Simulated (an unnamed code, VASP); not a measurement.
# Te2Pd (Merenskyite): VASP beside the unnamed code, part 2 of 3

Wanted: the spread between two codes on one cell, functional and k mesh.

VASP 6.6.1 and the unnamed code.

So far: Starting point; the unnamed code: zone-centre phonons, LDA.

The database entry behind the starting cell has ideal inner coordinates that were not refined, so it need not match the best structure at ambient conditions.

**3. VASP: zone-centre phonons, LDA**

Level of this step: LDA; plane waves and PAW (Te, Pd) (VASP).

The same cell, functional (in two slightly different forms), mesh and smearing now go to VASP, with its own data sets and cutoff.

Lines of VASP's logs that name or quote its potential files are left out.

Input file INCAR:

```
SYSTEM = Te2Pd
PREC = Accurate
ENCUT = 450
EDIFF = 1E-08
NELM = 100
ISMEAR = 1
SIGMA = 0.15
LREAL = .FALSE.
ALGO = Normal
GGA = CA
NBANDS = 17
LORBIT = 11
LWAVE = .FALSE.
LCHARG = .FALSE.
KPAR = 2
IBRION = 8
ISIF = 2
```

Input file POSCAR:

```
Te2Pd
1.0
    4.0365000000      0.0000000000      0.0000000000
   -2.0182500000      3.4957115424      0.0000000000
    0.0000000000      0.0000000000      5.1262000000
Te Pd
2 1
Direct
    0.6666666667      0.3333333333      0.7374261972
    0.3333333333      0.6666666667      0.2625738028
    0.0000000000      0.0000000000      0.0000000000
```

Input file KPOINTS:

```
Automatic mesh
0
Gamma
10 10 8
0 0 0
```

The projector-augmented-wave data sets are Te and Pd (LDA family, release 64).

The run is started by

```bash
> mpirun -np 2 vasp_std
```

Numbers of over 12 decimals in the logs are rounded to 6 here.

The log of the run:

```text
[banner, memory and clock lines left out]
running    2 mpi-ranks, on    1 nodes
 distrk:  each k-point on    1 cores,    2 groups
 distr:  one band on    1 cores,    1 groups

 POSCAR found type information on POSCAR TePd
 POSCAR found :  2 types and       3 ions
 LDA part: xc-table for (Slater(with rela. corr.)+CA(PZ))
 , standard interpolation
 POSCAR, INCAR and KPOINTS ok, starting setup
 FFT: planning ... GRIDC
 FFT: planning ... GRID_SOFT
 FFT: planning ... GRID
 WAVECAR not read
 entering main loop
       N       E                     dE             d eps       ncg     rms          rms(c)
DAV:   1     0.964608837697E+02    0.96461E+02   -0.84568E+03  3196   0.975E+02
DAV:   2    -0.115045418893E+02   -0.10797E+03   -0.10536E+03  3968   0.197E+02
DAV:   3    -0.154697435364E+02   -0.39652E+01   -0.39296E+01  3752   0.395E+01
DAV:   4    -0.155269347818E+02   -0.57191E-01   -0.57167E-01  4431   0.504E+00
DAV:   5    -0.155279999549E+02   -0.10652E-02   -0.10651E-02  3958   0.584E-01    0.117E+01
DAV:   6    -0.153547372358E+02    0.17326E+00   -0.13141E+00  3355   0.114E+01    0.726E+00
DAV:   7    -0.152888531749E+02    0.65884E-01   -0.58784E-01  3320   0.886E+00    0.350E+00
DAV:   8    -0.152416719336E+02    0.47181E-01   -0.15979E-01  3431   0.408E+00    0.808E-01
DAV:   9    -0.152415325761E+02    0.13936E-03   -0.68263E-03  3834   0.559E-01    0.496E-01
DAV:  10    -0.152412209835E+02    0.31159E-03   -0.18057E-03  3538   0.305E-01    0.102E-01
DAV:  11    -0.152411861529E+02    0.34831E-04   -0.19822E-04  3433   0.953E-02    0.398E-02
DAV:  12    -0.152411863742E+02   -0.22137E-06   -0.13034E-05  4039   0.222E-02    0.166E-02
DAV:  13    -0.152411859801E+02    0.39415E-06   -0.42773E-06  3575   0.178E-02    0.967E-03
DAV:  14    -0.152411859368E+02    0.43263E-07   -0.52892E-07  3574   0.702E-03    0.291E-03
DAV:  15    -0.152411859391E+02   -0.22262E-08   -0.41961E-08  3750   0.187E-03
   1 F= -.15241186E+02 E0= -.15240778E+02  d E =-.122347E-02
 Linear response reoptimize wavefunctions to high precision
DAV:   1    -0.152411859369E+02    0.21439E-08   -0.42092E-09  2818   0.646E-04
DAV:   2    -0.152411859370E+02   -0.75261E-10   -0.34004E-10  1752   0.127E-04
 Linear response DOF=           4
 Linear response progress:
  Degree of freedom:   1/  4
       N       E                     dE             d eps       ncg     rms          rms(c)
RMM:   1    -0.447790789338E-01   -0.44779E-01    0.32435E-02 33783   0.107E+00
RMM:   2    -0.439798046864E-01    0.79927E-03   -0.14788E-03 21404   0.228E-01    0.810E-02
RMM:   3    -0.438961350379E-01    0.83670E-04   -0.54584E-05 22571   0.473E-02    0.529E-02
RMM:   4    -0.438228149830E-01    0.73320E-04   -0.16390E-05 23602   0.236E-02    0.750E-03
RMM:   5    -0.438216129794E-01    0.12020E-05   -0.47312E-07 23937   0.457E-03    0.425E-03
RMM:   6    -0.438218891127E-01   -0.27613E-06   -0.20924E-07 24158   0.176E-03    0.114E-03
RMM:   7    -0.438215273715E-01    0.36174E-06   -0.11384E-07 24597   0.406E-04    0.495E-04
RMM:   8    -0.438211969179E-01    0.33045E-06    0.51296E-08 24682   0.154E-04    0.806E-05
RMM:   9    -0.438211567761E-01    0.40142E-07   -0.29272E-09 24842   0.920E-05    0.398E-05
RMM:  10    -0.438211119983E-01    0.44778E-07   -0.30181E-09 24977   0.681E-05    0.980E-06
RMM:  11    -0.438211288860E-01   -0.16888E-07   -0.20384E-08 25869   0.557E-05    0.227E-06
RMM:  12    -0.438211244505E-01    0.44356E-08   -0.16815E-09 23115   0.528E-05    0.511E-07
 first order change of Fermi-energy  -0.10148E-04
 force on displaced ion       1 direction 1 :  -3.510  -0.001   0.000
 Linear response progress:
  Degree of freedom:   2/  4
       N       E                     dE             d eps       ncg     rms          rms(c)
RMM:   1    -0.559156034022E-01   -0.55916E-01    0.35100E-02  7642   0.106E+00
RMM:   2    -0.541019054714E-01    0.18137E-02   -0.15499E-03  4983   0.237E-01    0.122E-01
RMM:   3    -0.540190316477E-01    0.82874E-04   -0.20026E-04  5305   0.924E-02    0.861E-02
RMM:   4    -0.539351605172E-01    0.83871E-04   -0.72712E-05  5291   0.552E-02    0.560E-02
RMM:   5    -0.538668950338E-01    0.68265E-04   -0.18048E-05  5452   0.259E-02    0.801E-03
RMM:   6    -0.538704484809E-01   -0.35534E-05   -0.76912E-07  5524   0.385E-03    0.526E-03
RMM:   7    -0.538713945492E-01   -0.94607E-06   -0.36533E-07  5544   0.203E-03    0.903E-04
RMM:   8    -0.538705808923E-01    0.81366E-06    0.56328E-08  5593   0.785E-04    0.519E-04
RMM:   9    -0.538702470366E-01    0.33386E-06   -0.29415E-10  5712   0.136E-04    0.824E-05
RMM:  10    -0.538703057426E-01   -0.58706E-07    0.39508E-09  5781   0.755E-05    0.524E-05
RMM:  11    -0.538702733342E-01    0.32408E-07   -0.62808E-08  5781   0.517E-05    0.114E-05
RMM:  12    -0.538702714924E-01    0.18418E-08   -0.10275E-08  5984   0.405E-05    0.597E-06
 first order change of Fermi-energy   0.53256E+00
 force on displaced ion       1 direction 3 :  -0.000  -0.000  -6.161
 Linear response progress:
  Degree of freedom:   3/  4
       N       E                     dE             d eps       ncg     rms          rms(c)
RMM:   1    -0.260941058337E+00   -0.26094E+00   -0.26857E-01 12894   0.338E+00
RMM:   2    -0.256709911917E+00    0.42311E-02   -0.61554E-03 11590   0.493E-01    0.148E-01
RMM:   3    -0.256928524564E+00   -0.21861E-03   -0.14799E-04 12514   0.879E-02    0.905E-02
RMM:   4    -0.257499499532E+00   -0.57097E-03   -0.26572E-04 12877   0.934E-02    0.137E-02
RMM:   5    -0.257435818451E+00    0.63681E-04   -0.65970E-06 13145   0.179E-02    0.779E-03
RMM:   6    -0.257407325357E+00    0.28493E-04   -0.34711E-06 12965   0.102E-02    0.135E-03
RMM:   7    -0.257406010713E+00    0.13146E-05   -0.42400E-07 13252   0.327E-03    0.120E-03
RMM:   8    -0.257398570062E+00    0.74407E-05   -0.27732E-07 13505   0.826E-04    0.589E-04
RMM:   9    -0.257392779341E+00    0.57907E-05   -0.82295E-08 13303   0.998E-04    0.748E-05
RMM:  10    -0.257392908697E+00   -0.12936E-06   -0.12186E-07 13699   0.250E-04    0.349E-05
RMM:  11    -0.257392979033E+00   -0.70336E-07   -0.35669E-08 13737   0.107E-04    0.156E-05
RMM:  12    -0.257393103313E+00   -0.12428E-06   -0.12791E-08 13865   0.936E-05    0.156E-06
RMM:  13    -0.257393093882E+00    0.94308E-08   -0.27302E-08 13744   0.770E-05    0.531E-07
 first order change of Fermi-energy  -0.44158E-04
 force on displaced ion       3 direction 1 :  -9.364   0.000   0.000
 Linear response progress:
  Degree of freedom:   4/  4
       N       E                     dE             d eps       ncg     rms          rms(c)
RMM:   1    -0.268604662410E+00   -0.26860E+00   -0.27251E-01  5451   0.338E+00
RMM:   2    -0.264241928222E+00    0.43627E-02   -0.61976E-03  4805   0.515E-01    0.158E-01
RMM:   3    -0.264353048456E+00   -0.11112E-03   -0.19921E-04  5179   0.996E-02    0.920E-02
RMM:   4    -0.264770137475E+00   -0.41709E-03   -0.34162E-04  5261   0.101E-01    0.162E-02
RMM:   5    -0.264715774564E+00    0.54363E-04   -0.13030E-05  5315   0.234E-02    0.860E-03
RMM:   6    -0.264700624183E+00    0.15150E-04   -0.25215E-06  5364   0.867E-03    0.210E-03
RMM:   7    -0.264700409812E+00    0.21437E-06   -0.61230E-07  5369   0.426E-03    0.122E-03
RMM:   8    -0.264691847904E+00    0.85619E-05   -0.72979E-08  5532   0.105E-03    0.573E-04
RMM:   9    -0.264685838306E+00    0.60096E-05   -0.46448E-08  5486   0.801E-04    0.101E-04
RMM:  10    -0.264685774788E+00    0.63518E-07   -0.70614E-08  5563   0.288E-04    0.305E-05
RMM:  11    -0.264685633951E+00    0.14084E-06   -0.81074E-08  5628   0.120E-04    0.109E-05
RMM:  12    -0.264685576296E+00    0.57655E-07   -0.49971E-08  5823   0.105E-04    0.598E-06
RMM:  13    -0.264685618810E+00   -0.42514E-07   -0.42906E-08  5564   0.969E-05    0.150E-06
RMM:  14    -0.264685616109E+00    0.27008E-08   -0.50500E-08  5237   0.891E-05    0.505E-07
 first order change of Fermi-energy  -0.19973E-03
 force on displaced ion       3 direction 3 :   0.000   0.000  -8.242
 Linear response finished
```

Parts of OUTCAR (step 3):

```text
ion  position               nearest neighbor table
   1  0.667  0.333  0.737-   3 2.69   3 2.69   3 2.69   2 3.37   2 3.37   2 3.37   2 3.56   2 3.56
                             2 3.56
   2  0.333  0.667  0.263-   3 2.69   3 2.69   3 2.69   1 3.37   1 3.37   1 3.37   1 3.56   1 3.56
                             1 3.56
   3  0.000  0.000  0.000-   1 2.69   2 2.69   1 2.69   2 2.69   1 2.69   2 2.69

  LATTYP: Found a hexagonal cell.
 ALAT       =     4.0365000000
 C/A-ratio  =     1.2699616004

 Subroutine GETGRP returns: Found 12 space group operations
 (whereof 12 operations were pure point group operations)

The static configuration has the point symmetry D_3d.

 Found     94 irreducible k-points:

   k-points           NKPTS =     94   k-points in BZ     NKDIM =     94   number of bands    NBANDS=     17

   dimension x,y,z NGX =    28 NGY =   28 NGZ =   36
   dimension x,y,z NGXF=    56 NGYF=   56 NGZF=   72

   ENCUT  =  450.0 eV  33.07 Ry    5.75 a.u.   6.98  6.98  8.87*2*pi/ulx,y,z

   NELECT =      22.0000    total number of electrons

 k-points in reciprocal lattice and weights: Automatic mesh
   0.00000000  0.00000000  0.00000000       0.001
   0.10000000 -0.00000000  0.00000000       0.007
   0.20000000 -0.00000000  0.00000000       0.007
   0.30000000  0.00000000  0.00000000       0.007
   0.40000000 -0.00000000  0.00000000       0.007
   0.50000000 -0.00000000  0.00000000       0.004
   0.10000000  0.10000000  0.00000000       0.007
   0.20000000  0.10000000  0.00000000       0.015
   0.30000000  0.10000000  0.00000000       0.015
[...]
0.40000000  0.20000000  0.50000000       0.007
   0.30000000  0.30000000  0.50000000       0.007

 average (electrostatic) potential at core
       1 -87.4542       2 -87.4542       3 -73.2894

  Total       -0.8962623     -0.8962623     -0.8355013      0.0000000      0.0000000      0.0000000
  in kB      -19.8522443    -19.8522443    -18.5063866      0.0000000      0.0000000      0.0000000
  external PRESSURE =     -19.4036251 kB  Pullay stress =       0.0000000 kB

  energy-cutoff  :      450.00
  volume of cell :       72.33
      direct lattice vectors                 reciprocal lattice vectors
     4.036500000  0.000000000  0.000000000     0.247739378  0.143032397  0.000000000
    -2.018250000  3.495711542  0.000000000     0.000000000  0.286064793  0.000000000
     0.000000000  0.000000000  5.126200000     0.000000000  0.000000000  0.195076275

 POSITION                                       TOTAL-FORCE (eV/Angst)
 -----------------------------------------------------------------------------------
      2.01825      1.16524      3.78019         0.000000      0.000000      0.001913
     -0.00000      2.33047      1.34601        -0.000000     -0.000000     -0.001913
      0.00000      0.00000      0.00000        -0.000000      0.000000      0.000000
 -----------------------------------------------------------------------------------
    total drift:                               -0.000000      0.000000      0.000000

 Eigenvectors and eigenvalues of the dynamical matrix
 ----------------------------------------------------

   1 f  =    5.520749 THz    34.687888 2PiTHz  184.152359 cm-1    22.831972 meV
             X         Y         Z           dx          dy          dz
      2.018250  1.165237  3.780194     0.000005    0.383702    0.000000
     -0.000000  2.330474  1.346006     0.000005    0.383702    0.000000
      0.000000  0.000000  0.000000    -0.000012   -0.839968   -0.000000

   2 f  =    5.520749 THz    34.687888 2PiTHz  184.152359 cm-1    22.831972 meV
             X         Y         Z           dx          dy          dz
      2.018250  1.165237  3.780194     0.383702   -0.000005   -0.000000
     -0.000000  2.330474  1.346006     0.383702   -0.000005    0.000000
      0.000000  0.000000  0.000000    -0.839968    0.000012    0.000000

   3 f  =    5.180123 THz    32.547674 2PiTHz  172.790311 cm-1    21.423259 meV
             X         Y         Z           dx          dy          dz
      2.018250  1.165237  3.780194     0.000000    0.000000   -0.383829
     -0.000000  2.330474  1.346006     0.000000    0.000000   -0.383829
      0.000000  0.000000  0.000000    -0.000000   -0.000000    0.839852

   4 f  =    3.961826 THz    24.892889 2PiTHz  132.152304 cm-1    16.384790 meV
             X         Y         Z           dx          dy          dz
      2.018250  1.165237  3.780194     0.000000    0.000000   -0.707107
     -0.000000  2.330474  1.346006    -0.000000   -0.000000    0.707107
      0.000000  0.000000  0.000000     0.000000   -0.000000    0.000000

   5 f  =    2.114859 THz    13.288050 2PiTHz   70.544098 cm-1     8.746349 meV
             X         Y         Z           dx          dy          dz
      2.018250  1.165237  3.780194    -0.000003    0.707107    0.000000
     -0.000000  2.330474  1.346006     0.000003   -0.707107   -0.000000
      0.000000  0.000000  0.000000     0.000000   -0.000000    0.000000

   6 f  =    2.114859 THz    13.288050 2PiTHz   70.544098 cm-1     8.746349 meV
             X         Y         Z           dx          dy          dz
      2.018250  1.165237  3.780194     0.707107    0.000003   -0.000000
     -0.000000  2.330474  1.346006    -0.707107   -0.000003    0.000000
      0.000000  0.000000  0.000000    -0.000000   -0.000000    0.000000

   7 f/i=    0.001012 THz     0.006360 2PiTHz    0.033762 cm-1     0.004186 meV
             X         Y         Z           dx          dy          dz
      2.018250  1.165237  3.780194    -0.129677   -0.579618    0.000000
     -0.000000  2.330474  1.346006    -0.129677   -0.579618    0.000000
      0.000000  0.000000  0.000000    -0.118474   -0.529545    0.000000

   8 f/i=    0.001012 THz     0.006360 2PiTHz    0.033762 cm-1     0.004186 meV
             X         Y         Z           dx          dy          dz
      2.018250  1.165237  3.780194     0.579618   -0.129677    0.000000
     -0.000000  2.330474  1.346006     0.579618   -0.129677    0.000000
      0.000000  0.000000  0.000000     0.529545   -0.118474    0.000000

   9 f/i=    0.002058 THz     0.012932 2PiTHz    0.068652 cm-1     0.008512 meV
             X         Y         Z           dx          dy          dz
      2.018250  1.165237  3.780194    -0.000000    0.000000    0.593865
     -0.000000  2.330474  1.346006    -0.000000    0.000000    0.593865
      0.000000  0.000000  0.000000    -0.000000    0.000000    0.542816

 ELASTIC MODULI CONTR FROM IONIC RELAXATION (kBar)
 Direction    XX          YY          ZZ          XY          YZ          ZX
 --------------------------------------------------------------------------------
 XX        -485.9595    -90.6974   -288.8463      0.0000    306.7848     -0.0000
 YY         -90.6974   -485.9595   -288.8463      0.0000   -306.7848     -0.0000
 ZZ        -288.8463   -288.8463   -289.3651      0.0000      0.0000     -0.0000
 XY           0.0000      0.0000      0.0000   -197.6310      0.0000    229.6646
 YZ         306.7848   -306.7848      0.0000      0.0000   -476.2256     -0.0000
 ZX          -0.0000     -0.0000     -0.0000    229.6646     -0.0000   -266.8905
 --------------------------------------------------------------------------------
```

**4. Differences**

Known differences besides the PAW data sets themselves: the two LDA forms differ slightly; the data sets hold 50 valence electrons in the unnamed code (default PAW (the set named soft_2) files) and 22 in VASP; the cutoff is 420 eV in the unnamed code and 450 eV in VASP; the unnamed code makes its cores anew for this functional, VASP keeps those of its LDA data sets. Total energies have different zeros and are not compared.

The two programs side by side:

| quantity | unnamed code | VASP | difference |
| --- | --- | --- | --- |
| mode 4 to 5 (cm⁻¹) | 70.7 | 70.5 | +0.28 % |
| mode 6 (cm⁻¹) | 131.6 | 132.2 | -0.46 % |
| mode 7 (cm⁻¹) | 172.9 | 172.8 | +0.08 % |
| mode 8 to 9 (cm⁻¹) | 184.0 | 184.2 | -0.09 % |

(Part 2 of 3 ends here.)

[Lines on the potential files, build, host, timing and source positions are cut from VASP's logs without a mark.]

[Logs are printed without paths, hosts, clocks, repeated set-up lines and the standing remarks that a program may print on its own settings, such as how far it seeks lower states.]

[Hosts, paths, dates, database ids (printed as entryN), source tags and the programs' standing remarks are cut or masked in the printed files.]
